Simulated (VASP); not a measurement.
# YIn (Pm-3m) in VASP: further runs

One crystal, YIn, is run at these levels: PBEsol; tasks: single point.

Everything below comes from runs of VASP 6.6.1. Logs are shortened: lines on timing, memory, paths and dates and some standing lists are left out, and cuts for length are marked.

## (1) The cell of the first run

Symmetry: Pm-3m, No. 221, cubic system. Conventional cell: a = 3.509 Å, b = 3.509 Å, c = 3.509 Å, α = 90.00°, β = 90.00°, γ = 90.00°. Around Y (site symmetry m-3m) lie 8 In at 3.04 Å. In (site symmetry m-3m) has 8 Y at 3.04 Å as nearest neighbours.

## (2) Single point, PBEsol (cell relaxed at 15 GPa)

Contents of INCAR:

```
PREC = Accurate
ENCUT = 520
EDIFF = 1E-7
ISMEAR = -1
SIGMA = 0.1
LREAL = False
LASPH = True
NELM = 100
ALGO = Normal
ISIF = 2
LWAVE = False
LCHARG = False
GGA = PS
NBANDS = 19
```

Contents of KPOINTS:

```
Automatic mesh
0
Gamma
  12 12 12
```

Contents of POSCAR:

```
YIn
1.0
    3.5087158678      0.0000000000      0.0000000000
    0.0000000000      3.5087158678      0.0000000000
    0.0000000000      0.0000000000      3.5087158678
Y In
1 1
Direct
    0.5000000000      0.5000000000      0.5000000000
    0.0000000000      0.0000000000      0.0000000000
```

Potentials or basis: VASP PAW PBE potentials, release 64 (Y_sv, In_d).

Command:

```
$ cat potpaw_PBE.64/Y_sv/POTCAR potpaw_PBE.64/In_d/POTCAR > POTCAR
$ mpirun -np 1 vasp_std > vasp.out
```

OUTCAR:

```text
PREC = Accurate
   ENCUT = 520
   EDIFF = 1E-7
   ISMEAR = -1
   LREAL = False
   LASPH = True
   NELM = 100
   ISIF = 2
   GGA = PS

 ion  position               nearest neighbor table
   1  0.500  0.500  0.500-   2 3.04   2 3.04   2 3.04   2 3.04   2 3.04   2 3.04   2 3.04   2 3.04

   2  0.000  0.000  0.000-   1 3.04   1 3.04   1 3.04   1 3.04   1 3.04   1 3.04   1 3.04   1 3.04

  LATTYP: Found a simple cubic cell.
 ALAT       =     3.5087158678

  Lattice vectors:

 A1 = (   3.5087158678,   0.0000000000,   0.0000000000)
 A2 = (   0.0000000000,   3.5087158678,   0.0000000000)
 A3 = (   0.0000000000,   0.0000000000,   3.5087158678)

Analysis of symmetry for initial positions (statically):
=====================================================================
 Subroutine PRICEL returns:
 Original cell was already a primitive cell.

 Routine SETGRP: Setting up the symmetry group for a
 simple cubic supercell.

 Subroutine GETGRP returns: Found 48 space group operations
 (whereof 48 operations were pure point group operations)
 out of a pool of 48 trial point group operations.

The static configuration has the point symmetry O_h .

Analysis of symmetry for dynamics (positions and initial velocities):
=====================================================================
 Subroutine PRICEL returns:
 Original cell was already a primitive cell.

 Routine SETGRP: Setting up the symmetry group for a
 simple cubic supercell.

 Subroutine GETGRP returns: Found 48 space group operations
 (whereof 48 operations were pure point group operations)
 out of a pool of 48 trial point group operations.

The dynamic configuration has the point symmetry O_h .

 Subroutine INISYM returns: Found 48 space group operations
 (whereof 48 operations are pure point group operations),
 and found     1 'primitive' translations

----------------------------------------------------------------------------------------

                                     Primitive cell

  volume of cell :      43.1961

  direct lattice vectors                    reciprocal lattice vectors
     3.508715868  0.000000000  0.000000000     0.285004554  0.000000000  0.000000000
[... 74 lines left out ...]
   NGX,Y,Z   is equivalent  to a cutoff of  13.27, 13.27, 13.27 a.u.
   NGXF,Y,Z  is equivalent  to a cutoff of  26.53, 26.53, 26.53 a.u.
 SYSTEM =  unknown system
   PREC   = accura    normal or accurate (medium, high low for compatibility)
   ISTART =      0    job   : 0-new  1-cont  2-samecut
   ICHARG =      2    charge: 1-file 2-atom 10-const
   ISPIN  =      1    spin polarized calculation?
   LNONCOLLINEAR =      F non collinear calculations
   LSORBIT =      F    spin-orbit coupling
   LASPH  =      T    aspherical Exc in radial PAW
   ENCUT  =  520.0 eV  38.22 Ry    6.18 a.u.   6.52  6.52  6.52*2*pi/ulx,y,z
   NELM   =    100;   NELMIN=  2; NELMDL= -5     # of ELM steps
   EDIFF  = 0.1E-06   stopping-criterion for ELM
   LREAL  =      F    real-space projection
   EDIFFG = 0.1E-05   stopping-criterion for IOM
   NSW    =      0    number of steps for IOM
   IBRION =     -1    ionic relax: 0-MD 1-quasi-New 2-CG
   NFREE  =      0    steps in history (QN), initial steepest desc. (CG)
   ISIF   =      2    stress and relaxation
   ISYM   =      2    0-nonsym 1-usesym 2-fastsym
   POTIM  = 0.5000    time-step for ionic-motion
   TEBEG  =    0.0;   TEEND  =   0.0 temperature during run
   PSTRESS=    0.0 pullay stress
   NELECT =      24.0000    total number of electrons
   NUPDOWN=      -1.0000    fix difference up-down
   EMIN   =  10.00;   EMAX   =-10.00  energy-range for DOS
   EFERMI =   0.00;   METHOD = LEGACY
   ISMEAR =    -1;   SIGMA  =   0.10  broadening in eV -4-tet -1-fermi 0-gaus
   EFERMI_NEDOS =   21; number of points for ismear=-14 and -15
   IALGO  =     38    algorithm
   IMIX   =      4    mixing-type and parameters
     AMIX     =   0.40;   BMIX     =  1.00
     AMIX_MAG =   1.60;   BMIX_MAG =  1.00
  volume/ion in A,a.u.               =      21.60       145.75
  Fermi-wavevector in a.u.,A,eV,Ry     =   1.345851  2.543290 24.644443  1.811315
  Thomas-Fermi vector in A             =   2.473731
   LORBIT       =      0    0 simple, 1 ext, 2 COOP (PROOUT), +10 PAW based schemes
   GGA     = PS    functional components
   LHFCALC =     F    Hartree Fock is set to
   AEXX    =    0.0000 exact exchange contribution
   IVDW    =     0    specifies the selected vdW correction
   LEPSILON=     F    determine dielectric tensor
   LRPA    =     F    only Hartree local field effects (RPA)
 non-spin polarized calculation
  energy-cutoff  :      520.00
  volume of cell :       43.20
 maximum number of plane-waves:      1189
 NGX is ok and might be reduce to    28
   NGX = 13   NGY = 13   NGZ = 13

 number of electron      24.0000015 magnetization

 Free energy of the ion-electron system (eV)
  ---------------------------------------------------
  ext. energy  EPLUGINS =         0.00000000
  ---------------------------------------------------
  free energy    TOTEN  =       -10.62140080 eV

  energy without entropy =      -10.59815665  energy(sigma->0) =      -10.60977872

 E-fermi :   7.6737     XC(G=0): -11.3545

 val. band max:        7.6415744610   @ k =   0.5000   0.0833   0.0000
 cond. band min:       7.7265111336   @ k =   0.5000   0.1667   0.0000
 fundamental gap:      0.0849366726
 Fermi energy:         7.6737116709

 k-point     1 :       0.0000    0.0000    0.0000
  band No.  band energies     occupation
      1     -34.5881      2.00000
      2     -14.5364      2.00000
      3     -14.5364      2.00000
      4     -14.5364      2.00000
      5      -6.9841      2.00000
      6      -6.9841      2.00000
[... 505 lines left out ...]
      6      -6.8721      2.00000
[... 11 lines left out ...]
     18      15.1765      0.00000
     19      15.4358      0.00000

 [... further k-points ...]
[... 5 lines left out ...]
  --------------------------------------------------------------------------------------
  -------------------------------------------------------------------------------------
  Total        4.0151788      4.0151788      4.0151788      0.0000000     -0.0000000      0.0000000
  in kB      148.9261185    148.9261185    148.9261185      0.0000000     -0.0000000      0.0000000
  external PRESSURE =     148.9261185 kB  Pullay stress =       0.0000000 kB

 VOLUME and BASIS-vectors are now :
 -----------------------------------------------------------------------------
  energy-cutoff  :      520.00
  volume of cell :       43.20
      direct lattice vectors                 reciprocal lattice vectors
     3.508715868  0.000000000  0.000000000     0.285004554  0.000000000  0.000000000
     0.000000000  3.508715868  0.000000000     0.000000000  0.285004554  0.000000000
     0.000000000  0.000000000  3.508715868     0.000000000  0.000000000  0.285004554

 POSITION                                       TOTAL-FORCE (eV/Angst)
 -----------------------------------------------------------------------------------
      1.75436      1.75436      1.75436         0.000000      0.000000      0.000000
      0.00000      0.00000      0.00000         0.000000      0.000000      0.000000
 -----------------------------------------------------------------------------------
    total drift:                               -0.000000      0.000000      0.000000

  FREE ENERGIE OF THE ION-ELECTRON SYSTEM (eV)
  ---------------------------------------------------
  free  energy   TOTEN  =       -10.6214007969 eV

  energy  without entropy=      -10.5981566516  energy(sigma->0) =      -10.60977872
```

Run time: 39 s. Hardware: 1 thread of Intel Xeon Platinum 8488C (Sapphire Rapids), shared host; peak memory 0.22 GiB.

Results:

```
Free energy            : -10.6214 eV
Pressure               : 14.9 GPa
Band gap on the k mesh : none (metal or under the smearing width)
```

Levels at points of the mesh, in eV from the Fermi level:
```tsv
k point	band 9	band 10	band 11	band 12	band 13	band 14	band 15	band 16
(0.00, 0.00, 0.00)	-14.47	-8.95	-0.54	-0.54	3.70	3.70	3.70	4.29
(0.50, 0.00, 0.00)	-14.40	-5.87	-4.65	-0.12	0.65	0.65	4.27	5.74
(0.50, 0.50, 0.00)	-14.27	-5.75	-1.42	-1.42	-0.30	2.60	2.60	5.86
(0.50, 0.50, 0.50)	-14.26	-3.16	-3.16	-3.16	-2.08	4.93	4.93	4.93
```

Caveat: the PAW data sets were made with another functional, which shifts forces and pressure a little.

## (3) Single point, PBEsol (cell relaxed at 10 GPa)

Contents of INCAR:

```
SYSTEM = YIn
PREC = Accurate
ENCUT = 520
EDIFF = 1E-6
ISMEAR = -1
SIGMA = 0.1
LREAL = .FALSE.
LASPH = .TRUE.
NELM = 60
ALGO = Normal
ISIF = 2
LWAVE = .FALSE.
LCHARG = .FALSE.
GGA = PS
NBANDS = 19
```

Contents of KPOINTS:

```
Automatic mesh
0
G
  12 12 12
  0 0 0
```

Contents of POSCAR:

```
YIn
1.0
    3.5607525538      0.0000000000      0.0000000000
    0.0000000000      3.5607525538      0.0000000000
    0.0000000000      0.0000000000      3.5607525538
Y In
1 1
Direct
    0.5000000000      0.5000000000      0.5000000000
    0.0000000000      0.0000000000      0.0000000000
```

Potentials or basis: VASP PAW PBE potentials, release 64 (Y_sv, In_d).

Command:

```
$ cat potpaw_PBE.64/Y_sv/POTCAR potpaw_PBE.64/In_d/POTCAR > POTCAR
$ mpirun -np 1 vasp_std > vasp.out
```

Run time: 36 s. Hardware: 1 thread of Intel Xeon Platinum 8488C (Sapphire Rapids), shared host; peak memory 0.22 GiB.

The run converged. Its results:

```
Free energy            : -10.7719 eV
Pressure               : 9.9 GPa
Band gap on the k mesh : none (metal or under the smearing width)
```

Levels at points of the mesh, in eV from the Fermi level:
```csv
k point,band 9,band 10,band 11,band 12,band 13,band 14,band 15,band 16
"(0.00, 0.00, 0.00)",-14.42,-8.77,-0.50,-0.50,3.51,3.51,3.51,4.09
"(0.50, 0.00, 0.00)",-14.36,-5.87,-4.54,-0.07,0.64,0.64,4.09,5.46
"(0.50, 0.50, 0.00)",-14.25,-5.64,-1.46,-1.46,-0.34,2.49,2.49,5.58
"(0.50, 0.50, 0.50)",-14.24,-3.02,-3.02,-3.02,-2.21,4.63,4.63,4.63
```

Caveat: the PAW data sets were made with another functional, which shifts forces and pressure a little.

## (4) Single point, PBEsol (cell relaxed at 7 GPa)

Contents of INCAR:

```
SYSTEM = YIn
PREC = Accurate
ENCUT = 520
EDIFF = 1E-6
ISMEAR = -1
SIGMA = 0.1
LREAL = .FALSE.
LASPH = .TRUE.
NELM = 100
ALGO = Normal
ISIF = 2
LWAVE = .FALSE.
LCHARG = .TRUE.
GGA = PS
LELF = .TRUE.
LVHAR = .TRUE.
NBANDS = 19
```

Contents of KPOINTS:

```
regular mesh
0
G
  12 12 12
  0 0 0
```

Contents of POSCAR:

```
YIn
1.0
    3.5970414367      0.0000000000      0.0000000000
    0.0000000000      3.5970414367      0.0000000000
    0.0000000000      0.0000000000      3.5970414367
Y In
1 1
Direct
    0.5000000000      0.5000000000      0.5000000000
    0.0000000000      0.0000000000      0.0000000000
```

Command:

```
$ cat potpaw_PBE.64/Y_sv/POTCAR potpaw_PBE.64/In_d/POTCAR > POTCAR
$ mpirun -np 1 vasp_std > vasp.out
```

It took 36 s on 1 thread of Intel Xeon Platinum 8488C (Sapphire Rapids), shared host; peak memory 0.22 GiB.

Results (log left out):

| Quantity | Value |
| --- | --- |
| Free energy | -10.8452 eV |
| Pressure | 6.9 GPa |
| Band gap on the k mesh | none (metal or under the smearing width) |

Levels at points of the mesh, in eV from the Fermi level:
```tsv
k point	band 9	band 10	band 11	band 12	band 13	band 14	band 15	band 16
(0.00, 0.00, 0.00)	-14.39	-8.64	-0.47	-0.47	3.39	3.39	3.39	3.96
(0.50, 0.00, 0.00)	-14.33	-5.85	-4.47	-0.03	0.63	0.63	3.98	5.28
(0.50, 0.50, 0.00)	-14.23	-5.56	-1.48	-1.48	-0.36	2.42	2.42	5.40
(0.50, 0.50, 0.50)	-14.22	-2.92	-2.92	-2.92	-2.29	4.43	4.43	4.43
```

Caveat: the PAW data sets were made with another functional, which shifts forces and pressure a little.

## (5) Single point, PBEsol (cell relaxed at 4 GPa)

Contents of INCAR:

```
PREC = Accurate ; ENCUT = 520
EDIFF = 1E-6 ; ISMEAR = -1
SIGMA = 0.1 ; LREAL = False
LASPH = True ; NELM = 60
ALGO = Normal ; ISIF = 2
LWAVE = False ; LCHARG = False
GGA = PS ; NBANDS = 19
```

Contents of KPOINTS:

```
Automatic mesh
0
Gamma
  12 12 12
```

Contents of POSCAR:

```
YIn
1.0
    3.6392849161      0.0000000000      0.0000000000
    0.0000000000      3.6392849161      0.0000000000
    0.0000000000      0.0000000000      3.6392849161
Y In
1 1
Direct
    0.5000000000      0.5000000000      0.5000000000
    0.0000000000      0.0000000000      0.0000000000
```

Potentials or basis: VASP PAW PBE potentials, release 64 (Y_sv, In_d).

Command:

```
$ cat potpaw_PBE.64/Y_sv/POTCAR potpaw_PBE.64/In_d/POTCAR > POTCAR
$ mpirun -np 1 vasp_std > vasp.out
```

OUTCAR:

```text
PREC = Accurate
   ENCUT = 520
   EDIFF = 1E-6
   ISMEAR = -1
   LREAL = False
   LASPH = True
   NELM = 60
   ISIF = 2
   GGA = PS

 ion  position               nearest neighbor table
   1  0.500  0.500  0.500-   2 3.15   2 3.15   2 3.15   2 3.15   2 3.15   2 3.15   2 3.15   2 3.15

   2  0.000  0.000  0.000-   1 3.15   1 3.15   1 3.15   1 3.15   1 3.15   1 3.15   1 3.15   1 3.15

  LATTYP: Found a simple cubic cell.
 ALAT       =     3.6392849161

  Lattice vectors:
[... 715 lines left out ...]
 [... further k-points ...]

------------------------ aborting loop because EDIFF is reached ----------------------------------------

  FORCE on cell =-STRESS in cart. coord.  units (eV):
  Direction    XX          YY          ZZ          XY          YZ          ZX
  --------------------------------------------------------------------------------------
  -------------------------------------------------------------------------------------
  Total        1.1851351      1.1851351      1.1851351     -0.0000000     -0.0000000     -0.0000000
  in kB       39.3940174     39.3940174     39.3940174     -0.0000000     -0.0000000     -0.0000000
  external PRESSURE =      39.3940174 kB  Pullay stress =       0.0000000 kB

 VOLUME and BASIS-vectors are now :
 -----------------------------------------------------------------------------
  energy-cutoff  :      520.00
  volume of cell :       48.20
      direct lattice vectors                 reciprocal lattice vectors
     3.639284916  0.000000000  0.000000000     0.274779256  0.000000000  0.000000000
     0.000000000  3.639284916  0.000000000     0.000000000  0.274779256  0.000000000
     0.000000000  0.000000000  3.639284916     0.000000000  0.000000000  0.274779256

 POSITION                                       TOTAL-FORCE (eV/Angst)
 -----------------------------------------------------------------------------------
      1.81964      1.81964      1.81964         0.000000      0.000000      0.000000
      0.00000      0.00000      0.00000         0.000000      0.000000      0.000000
 -----------------------------------------------------------------------------------
    total drift:                               -0.000000      0.000000      0.000000

  FREE ENERGIE OF THE ION-ELECTRON SYSTEM (eV)
  ---------------------------------------------------
  free  energy   TOTEN  =       -10.9015573818 eV

  energy  without entropy=      -10.8696619634  energy(sigma->0) =      -10.88560967
```

OSZICAR:

```text
N       E                     dE             d eps       ncg     rms          rms(c)
DAV:   1     0.169397017700E+03    0.16940E+03   -0.11946E+04  3208   0.150E+03
DAV:   2     0.146675762557E+01   -0.16793E+03   -0.16369E+03  3256   0.365E+02
DAV:   3    -0.108686744697E+02   -0.12335E+02   -0.12189E+02  5234   0.898E+01
DAV:   4    -0.113591923228E+02   -0.49052E+00   -0.48444E+00  4418   0.125E+01
DAV:   5    -0.113774557504E+02   -0.18263E-01   -0.18228E-01  4434   0.219E+00    0.287E+01
DAV:   6    -0.109770243158E+02    0.40043E+00   -0.48055E-01  3732   0.619E+00    0.183E+01
DAV:   7    -0.109204857834E+02    0.56539E-01   -0.61450E-01  4682   0.654E+00    0.280E+00
DAV:   8    -0.109036638988E+02    0.16822E-01   -0.15003E-01  3516   0.298E+00    0.104E+00
DAV:   9    -0.109015379038E+02    0.21260E-02   -0.13845E-02  3685   0.744E-01    0.130E-01
DAV:  10    -0.109015567641E+02   -0.18860E-04   -0.47481E-04  3758   0.170E-01    0.177E-01
DAV:  11    -0.109015631709E+02   -0.64068E-05   -0.17648E-04  4413   0.835E-02    0.104E-01
DAV:  12    -0.109015572847E+02    0.58863E-05   -0.16211E-05  3639   0.301E-02    0.152E-02
DAV:  13    -0.109015573818E+02   -0.97136E-07   -0.23645E-06  3507   0.940E-03
   1 F= -.10901557E+02 E0= -.10885610E+02  d E =-.318954E-01
```

Wall time 50 s (1 thread of Intel Xeon Platinum 8488C (Sapphire Rapids), shared host); peak memory 0.23 GiB.

Results:

```
Free energy            : -10.9016 eV
Pressure               : 3.9 GPa
Band gap on the k mesh : none (metal or under the smearing width)
```

Caveat: the PAW data sets were made with another functional, which shifts forces and pressure a little.

## (6) Summary

| cell | gap on the mesh (eV) | pressure (GPa) |
| --- | --- | --- |
| cell relaxed at 15 GPa | none | 14.9 |
| cell relaxed at 10 GPa | none | 9.9 |
| cell relaxed at 7 GPa | none | 6.9 |
| cell relaxed at 4 GPa | none | 3.9 |

Alike in all rows: task single point; level PBEsol; potentials or basis VASP PAW PBE potentials, release 64 (Y_sv, In_d); no spin polarisation; k mesh 12 × 12 × 12; cutoff (eV) 520; smearing fermi-dirac 0.1 eV.

Caveats: the PAW data sets were made with another functional, which shifts forces and pressure a little.

Absolute energies hang on the potentials; compare differences alone.
